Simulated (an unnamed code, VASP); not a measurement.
**PbSe (Clausthalite): VASP beside the unnamed code**

Wanted: the spread between two codes on one cell, functional and k mesh. The cell is taken from a series of runs on this material, whose earlier steps may have relaxed, scaled, displaced or heated it; both programs get it as it stands.

Program: the unnamed code. Level of theory: plane waves, with VASP 6.6.1 beside it; PBE. Results are calculated unless marked as measured.

### Step 1. The starting structure

Symmetry: I4/mmm, No. 139, tetragonal system. The conventional cell has a = 4.221 Å, b = 4.221 Å, c = 6.273 Å, α = 90.00°, β = 90.00°, γ = 90.00°. Se has 6 Pb at 2.98 to 3.14 Å nearest. Pb has 6 Se at 2.98 to 3.14 Å nearest. Farther neighbours and most contacts between anions are not listed.

### Step 2. VASP: zone-centre phonons, PBE

Second derivatives magnify differences that forces hide, and they need a tight electronic threshold.

Lines of VASP's logs that name or quote its potential files are left out.

The input, INCAR:

```
SYSTEM = PbSe
PREC = Accurate
ENCUT = 500
EDIFF = 1E-08
NELM = 120
ISMEAR = 0
SIGMA = 0.02
LREAL = .FALSE.
ALGO = Normal
GGA = PE
NBANDS = 16
LORBIT = 11
LWAVE = .FALSE.
LCHARG = .FALSE.
ISIF = 2
IBRION = 8
LASPH = .TRUE.
GGA_COMPAT = .FALSE.
EFERMI = MIDGAP
KPAR = 2
```

The input, POSCAR:

```
PbSe
1.0
    0.0000000000      2.9845428285      3.1366441267
    2.9845428285      0.0000000000      3.1366441267
    2.9845428285      2.9845428285      0.0000000000
Se Pb
1 1
Direct
    0.5000000000      0.5000000000      0.5000000000
    0.0000000000      0.0000000000      0.0000000000
```

The input, KPOINTS:

```
Automatic mesh
0
Gamma
16 16 16
0 0 0
```

PAW data sets: Se and Pb_d (PBE family, release 64).

Command:

```console
$ mpirun -np 2 vasp_std
```

Numbers of over 12 decimals in the logs are rounded to 6 here.

The program printed:

```text
[banner, memory and clock lines left out]
running    2 mpi-ranks, on    1 nodes
 distrk:  each k-point on    1 cores,    2 groups
 distr:  one band on    1 cores,    1 groups

 POSCAR found type information on POSCAR SePb
 POSCAR found :  2 types and       2 ions
 LDA part: xc-table for (Slater+PW92), standard interpolation
 POSCAR, INCAR and KPOINTS ok, starting setup
 FFT: planning ... GRIDC
 FFT: planning ... GRID_SOFT
 FFT: planning ... GRID
 WAVECAR not read
 entering main loop
       N       E                     dE             d eps       ncg     rms          rms(c)
DAV:   1     0.152770130774E+03    0.15277E+03   -0.94353E+03 11224   0.124E+03
DAV:   2     0.216740866115E+01   -0.15060E+03   -0.14613E+03 12136   0.320E+02
DAV:   3    -0.816665536969E+01   -0.10334E+02   -0.10271E+02 14456   0.873E+01
DAV:   4    -0.837712223670E+01   -0.21047E+00   -0.21041E+00 13712   0.150E+01
DAV:   5    -0.838533140012E+01   -0.82092E-02   -0.82090E-02 15960   0.271E+00    0.286E+00
DAV:   6    -0.811183495801E+01    0.27350E+00   -0.68509E-01 17528   0.612E+00    0.165E+00
DAV:   7    -0.810564054919E+01    0.61944E-02   -0.12055E-01 14408   0.182E+00    0.873E-01
DAV:   8    -0.810875536136E+01   -0.31148E-02   -0.12493E-02 14528   0.131E+00    0.127E-01
DAV:   9    -0.810845854106E+01    0.29682E-03   -0.23197E-03 18128   0.518E-01    0.481E-02
DAV:  10    -0.810851002003E+01   -0.51479E-04   -0.19563E-04 13728   0.905E-02    0.179E-02
DAV:  11    -0.810851741088E+01   -0.73909E-05   -0.60017E-05 15696   0.813E-02    0.945E-03
DAV:  12    -0.810851730546E+01    0.10542E-06   -0.33885E-06 13760   0.130E-02    0.228E-03
DAV:  13    -0.810851737073E+01   -0.65271E-07   -0.14025E-07 15496   0.339E-03    0.873E-04
DAV:  14    -0.810851740451E+01   -0.33782E-07   -0.12360E-07 13112   0.298E-03    0.284E-04
DAV:  15    -0.810851740407E+01    0.43906E-09   -0.62478E-09 12048   0.689E-04
   1 F= -.81085174E+01 E0= -.81085174E+01  d E =-.444661E-09
 Linear response reoptimize wavefunctions to high precision
DAV:   1    -0.810851740809E+01   -0.40184E-08   -0.10650E-09 10448   0.217E-04
DAV:   2    -0.810851740810E+01   -0.61391E-11   -0.78040E-11  9048   0.978E-05
 Linear response DOF=           4
 Linear response progress:
  Degree of freedom:   1/  4
       N       E                     dE             d eps       ncg     rms          rms(c)
RMM:   1    -0.849205109924E-01   -0.84921E-01    0.81153E-02 42391   0.128E+00
RMM:   2    -0.839145923606E-01    0.10059E-02   -0.38810E-04 33399   0.355E-01    0.833E-02
RMM:   3    -0.845631013041E-01   -0.64851E-03   -0.54629E-04 36466   0.153E-01    0.337E-02
RMM:   4    -0.850482780807E-01   -0.48518E-03   -0.89183E-05 35633   0.629E-02    0.957E-03
RMM:   5    -0.851397985964E-01   -0.91521E-04   -0.12112E-05 37332   0.279E-02    0.548E-03
RMM:   6    -0.851346464787E-01    0.51521E-05   -0.22270E-06 34760   0.103E-02    0.147E-03
RMM:   7    -0.851401813068E-01   -0.55348E-05   -0.19756E-07 37208   0.325E-03    0.753E-04
RMM:   8    -0.851377196254E-01    0.24617E-05   -0.33221E-08 35677   0.127E-03    0.840E-05
RMM:   9    -0.851374640194E-01    0.25561E-06   -0.79563E-09 37687   0.545E-04    0.643E-05
RMM:  10    -0.851376142766E-01   -0.15026E-06   -0.27640E-09 38192   0.220E-04    0.254E-05
RMM:  11    -0.851376162042E-01   -0.19276E-08   -0.17769E-09 36982   0.981E-05    0.392E-06
 first order change of Fermi-energy  -0.16565E-03
 force on displaced ion       1 direction 1 :  -1.527   0.000   0.000
 Linear response progress:
  Degree of freedom:   2/  4
       N       E                     dE             d eps       ncg     rms          rms(c)
RMM:   1    -0.848384318658E-01   -0.84838E-01    0.77364E-02 23408   0.120E+00
RMM:   2    -0.839872835337E-01    0.85115E-03   -0.13280E-03 18937   0.314E-01    0.673E-02
RMM:   3    -0.844791534358E-01   -0.49187E-03   -0.37878E-04 20428   0.138E-01    0.290E-02
RMM:   4    -0.849447559585E-01   -0.46560E-03   -0.80696E-05 19827   0.557E-02    0.881E-03
RMM:   5    -0.850110683911E-01   -0.66312E-04   -0.10404E-05 21153   0.254E-02    0.528E-03
RMM:   6    -0.850029065312E-01    0.81619E-05   -0.17646E-06 19493   0.879E-03    0.142E-03
RMM:   7    -0.850069840564E-01   -0.40775E-05   -0.16674E-07 20797   0.282E-03    0.669E-04
RMM:   8    -0.850034859955E-01    0.34981E-05   -0.26960E-08 19847   0.114E-03    0.927E-05
RMM:   9    -0.850036878116E-01   -0.20182E-06   -0.76284E-09 22012   0.479E-04    0.582E-05
RMM:  10    -0.850038352370E-01   -0.14743E-06   -0.33157E-09 21196   0.179E-04    0.223E-05
RMM:  11    -0.850038560535E-01   -0.20817E-07   -0.25960E-09 20920   0.869E-05    0.536E-06
RMM:  12    -0.850038639391E-01   -0.78855E-08   -0.24460E-09 20709   0.436E-05    0.262E-06
 first order change of Fermi-energy   0.40308E-03
 force on displaced ion       1 direction 3 :   0.000   0.000   0.137
 Linear response progress:
  Degree of freedom:   3/  4
       N       E                     dE             d eps       ncg     rms          rms(c)
RMM:   1    -0.332321723896E+00   -0.33232E+00   -0.22686E-01 27551   0.510E+00
RMM:   2    -0.333714052887E+00   -0.13923E-02   -0.92853E-03 31724   0.909E-01    0.455E-02
RMM:   3    -0.333492828980E+00    0.22122E-03   -0.94087E-04 35466   0.247E-01    0.274E-02
RMM:   4    -0.332960132774E+00    0.53270E-03   -0.95161E-05 34140   0.864E-02    0.412E-03
RMM:   5    -0.333010716258E+00   -0.50583E-04   -0.13667E-05 35835   0.291E-02    0.269E-03
RMM:   6    -0.333010448869E+00    0.26739E-06   -0.25181E-06 35111   0.119E-02    0.647E-04
RMM:   7    -0.333010804648E+00   -0.35578E-06   -0.33041E-07 36428   0.407E-03    0.364E-04
RMM:   8    -0.333012127524E+00   -0.13229E-05   -0.72591E-08 34523   0.159E-03    0.453E-05
RMM:   9    -0.333011619541E+00    0.50798E-06   -0.22964E-08 36614   0.715E-04    0.277E-05
RMM:  10    -0.333011867593E+00   -0.24805E-06   -0.10950E-08 36430   0.328E-04    0.768E-06
RMM:  11    -0.333011840904E+00    0.26689E-07   -0.82444E-09 36567   0.179E-04    0.394E-06
RMM:  12    -0.333011789236E+00    0.51668E-07   -0.33740E-09 37054   0.114E-04    0.107E-06
RMM:  13    -0.333011785627E+00    0.36089E-08   -0.61741E-09 35071   0.817E-05    0.229E-07
 first order change of Fermi-energy   0.18518E-03
 force on displaced ion       2 direction 1 :  -1.530   0.000   0.000
 Linear response progress:
  Degree of freedom:   4/  4
       N       E                     dE             d eps       ncg     rms          rms(c)
RMM:   1    -0.331834757196E+00   -0.33183E+00   -0.22706E-01 15252   0.513E+00
RMM:   2    -0.333780037476E+00   -0.19453E-02   -0.81731E-03 17634   0.899E-01    0.331E-02
RMM:   3    -0.333772911011E+00    0.71265E-05   -0.90020E-04 19789   0.237E-01    0.198E-02
RMM:   4    -0.333476425192E+00    0.29649E-03   -0.61058E-05 19402   0.728E-02    0.412E-03
RMM:   5    -0.333438382346E+00    0.38043E-04   -0.99134E-06 19813   0.243E-02    0.185E-03
RMM:   6    -0.333452799265E+00   -0.14417E-04   -0.18732E-06 19461   0.993E-03    0.463E-04
RMM:   7    -0.333455650607E+00   -0.28513E-05   -0.24961E-07 19814   0.334E-03    0.215E-04
RMM:   8    -0.333457459108E+00   -0.18085E-05   -0.73546E-08 19322   0.147E-03    0.338E-05
RMM:   9    -0.333457461823E+00   -0.27150E-08   -0.24332E-08 20388   0.671E-04    0.251E-05
 first order change of Fermi-energy  -0.21312E-03
 force on displaced ion       2 direction 3 :   0.000   0.000   0.130
 Linear response finished
```

Parts of OUTCAR (step 2):

```text
ion  position               nearest neighbor table
   1  0.500  0.500  0.500-   2 2.98   2 2.98   2 2.98   2 2.98   2 3.14   2 3.14
   2  0.000  0.000  0.000-   1 2.98   1 2.98   1 2.98   1 2.98   1 3.14   1 3.14

  LATTYP: Found a body centered tetragonal cell.
 ALAT       =     4.2207809455
 C/A-ratio  =     1.4862861481

 Subroutine GETGRP returns: Found 16 space group operations
 (whereof 16 operations were pure point group operations)

The static configuration has the point symmetry D_4h.

 Found    349 irreducible k-points:

   k-points           NKPTS =    349   k-points in BZ     NKDIM =    349   number of bands    NBANDS=     16

   dimension x,y,z NGX =    32 NGY =   32 NGZ =   32
   dimension x,y,z NGXF=    64 NGYF=   64 NGZF=   64

   ENCUT  =  500.0 eV  36.75 Ry    6.06 a.u.   7.89  7.89  7.70*2*pi/ulx,y,z

   NELECT =      20.0000    total number of electrons

 k-points in reciprocal lattice and weights: Automatic mesh
   0.00000000  0.00000000  0.00000000       0.000
   0.06250000  0.00000000  0.00000000       0.002
   0.12500000  0.00000000  0.00000000       0.002
   0.18750000  0.00000000  0.00000000       0.002
   0.25000000  0.00000000  0.00000000       0.002
   0.31250000  0.00000000  0.00000000       0.002
   0.37500000  0.00000000  0.00000000       0.002
   0.43750000 -0.00000000  0.00000000       0.002
   0.50000000  0.00000000  0.00000000       0.001
[...]
-0.31250000  0.18750000  0.50000000       0.001
  -0.25000000  0.25000000  0.50000000       0.000

 average (electrostatic) potential at core
       1 -52.6628       2 -92.0230

  Total        2.2987443      2.2987443     -0.0065278      0.0000000     -0.0000000      0.0000000
  in kB       65.9098588     65.9098588     -0.1871672      0.0000000     -0.0000000      0.0000000
  external PRESSURE =      43.8775168 kB  Pullay stress =       0.0000000 kB

  energy-cutoff  :      500.00
  volume of cell :       55.88
      direct lattice vectors                 reciprocal lattice vectors
     0.000000000  2.984542828  3.136644127    -0.167529846  0.167529846  0.159406034
     2.984542828  0.000000000  3.136644127     0.167529846 -0.167529846  0.159406034
     2.984542828  2.984542828  0.000000000     0.167529846  0.167529846 -0.159406034

 POSITION                                       TOTAL-FORCE (eV/Angst)
 -----------------------------------------------------------------------------------
      2.98454      2.98454      3.13664        -0.000000      0.000000      0.000000
      0.00000      0.00000      0.00000         0.000000     -0.000000     -0.000000
 -----------------------------------------------------------------------------------
    total drift:                                0.000000     -0.000000     -0.000000

 Eigenvectors and eigenvalues of the dynamical matrix
 ----------------------------------------------------

   1 f  =    2.555611 THz    16.057378 2PiTHz   85.246009 cm-1    10.569153 meV
             X         Y         Z           dx          dy          dz
      2.984543  2.984543  3.136644     0.000000    0.850718    0.000000
      0.000000  0.000000  0.000000     0.000000   -0.525622    0.000000

   2 f  =    2.555611 THz    16.057378 2PiTHz   85.246009 cm-1    10.569153 meV
             X         Y         Z           dx          dy          dz
      2.984543  2.984543  3.136644     0.850718    0.000000    0.000000
      0.000000  0.000000  0.000000    -0.525622    0.000000    0.000000

   3 f  =    0.008976 THz     0.056401 2PiTHz    0.299423 cm-1     0.037124 meV
             X         Y         Z           dx          dy          dz
      2.984543  2.984543  3.136644     0.000000    0.000000   -0.515203
      0.000000  0.000000  0.000000     0.000000    0.000000   -0.857068

   4 f/i=    0.000998 THz     0.006272 2PiTHz    0.033295 cm-1     0.004128 meV
             X         Y         Z           dx          dy          dz
      2.984543  2.984543  3.136644    -0.525622    0.000000    0.000000
      0.000000  0.000000  0.000000    -0.850718    0.000000    0.000000

   5 f/i=    0.000998 THz     0.006272 2PiTHz    0.033295 cm-1     0.004128 meV
             X         Y         Z           dx          dy          dz
      2.984543  2.984543  3.136644     0.000000    0.525622    0.000000
      0.000000  0.000000  0.000000     0.000000    0.850718    0.000000

   6 f/i=    0.759919 THz     4.774712 2PiTHz   25.348168 cm-1     3.142771 meV
             X         Y         Z           dx          dy          dz
      2.984543  2.984543  3.136644     0.000000    0.000000   -0.857068
      0.000000  0.000000  0.000000     0.000000    0.000000    0.515203

 ELASTIC MODULI CONTR FROM IONIC RELAXATION (kBar)
 Direction    XX          YY          ZZ          XY          YZ          ZX
 --------------------------------------------------------------------------------
 XX           0.0000      0.0000      0.0000      0.0000      0.0000      0.0000
 YY           0.0000      0.0000      0.0000      0.0000      0.0000      0.0000
 ZZ           0.0000      0.0000      0.0000      0.0000      0.0000      0.0000
 XY           0.0000      0.0000      0.0000      0.0000      0.0000      0.0000
 YZ           0.0000      0.0000      0.0000      0.0000      0.0000      0.0000
 ZX           0.0000      0.0000      0.0000      0.0000      0.0000      0.0000
 --------------------------------------------------------------------------------
```

The gap is read on the k-mesh alone, so it is an upper bound where the band edges lie off the mesh. Energies printed during the response cycles are not total energies of the cell.

(Continued in part 2 of 2.)

[Lines on the potential files, build, host, timing and source positions are cut from VASP's logs without a mark.]

[Logs are printed without paths, hosts, clocks, repeated set-up lines and the standing remarks that a program may print on its own settings, such as how far it seeks lower states.]

[Hosts, paths, dates, database ids (printed as entryN), source tags and the programs' standing remarks are cut or masked in the printed files.]

[VASP runs that did not converge can be left out without a line of their own.]
